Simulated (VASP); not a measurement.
A run of VASP 6.6.1:

INCAR

```
PREC = Accurate
ENCUT = 520
EDIFF = 1E-6
ISMEAR = 0
SIGMA = 0.1
LREAL = False
LASPH = True
NELM = 100
ALGO = Fast
ISIF = 2
LWAVE = False
LCHARG = False
GGA = PE
NBANDS = 22
```

KPOINTS

```
regular mesh
0
Gamma
  9 9 9
```

The input POSCAR:

```
AlAg
1.0
    1.4877228952      0.8589372141      8.9613100000
   -1.4877228952      0.8589372141      8.9613100000
    0.0000000000     -1.7178744281      8.9613100000
Al Ag
2 2
Direct
    0.3745700000      0.3745700000      0.3745700000
    0.6254300000      0.6254300000      0.6254300000
    0.8782000000      0.8782000000      0.8782000000
    0.1218000000      0.1218000000      0.1218000000
```

Potentials or basis: VASP PAW PBE potentials, release 64 (Al, Ag).

Run with:

```console
$ cat potpaw_PBE.64/Al/POTCAR potpaw_PBE.64/Ag/POTCAR > POTCAR
$ mpirun -np 1 vasp_std > vasp.out
```

Hardware: 1 thread of Intel(R) Xeon(R) Platinum 8259CL CPU @ 2.50GHz (Skylake/Cascade Lake) (shared host).

Problem. Estimate the wall time of this run.

Solution. It took 18 min on 1 thread of Intel(R) Xeon(R) Platinum 8259CL CPU @ 2.50GHz (Skylake/Cascade Lake), with other jobs on the host, peak memory 0.77 GiB. Counts: scf iterations 14, k points 85.
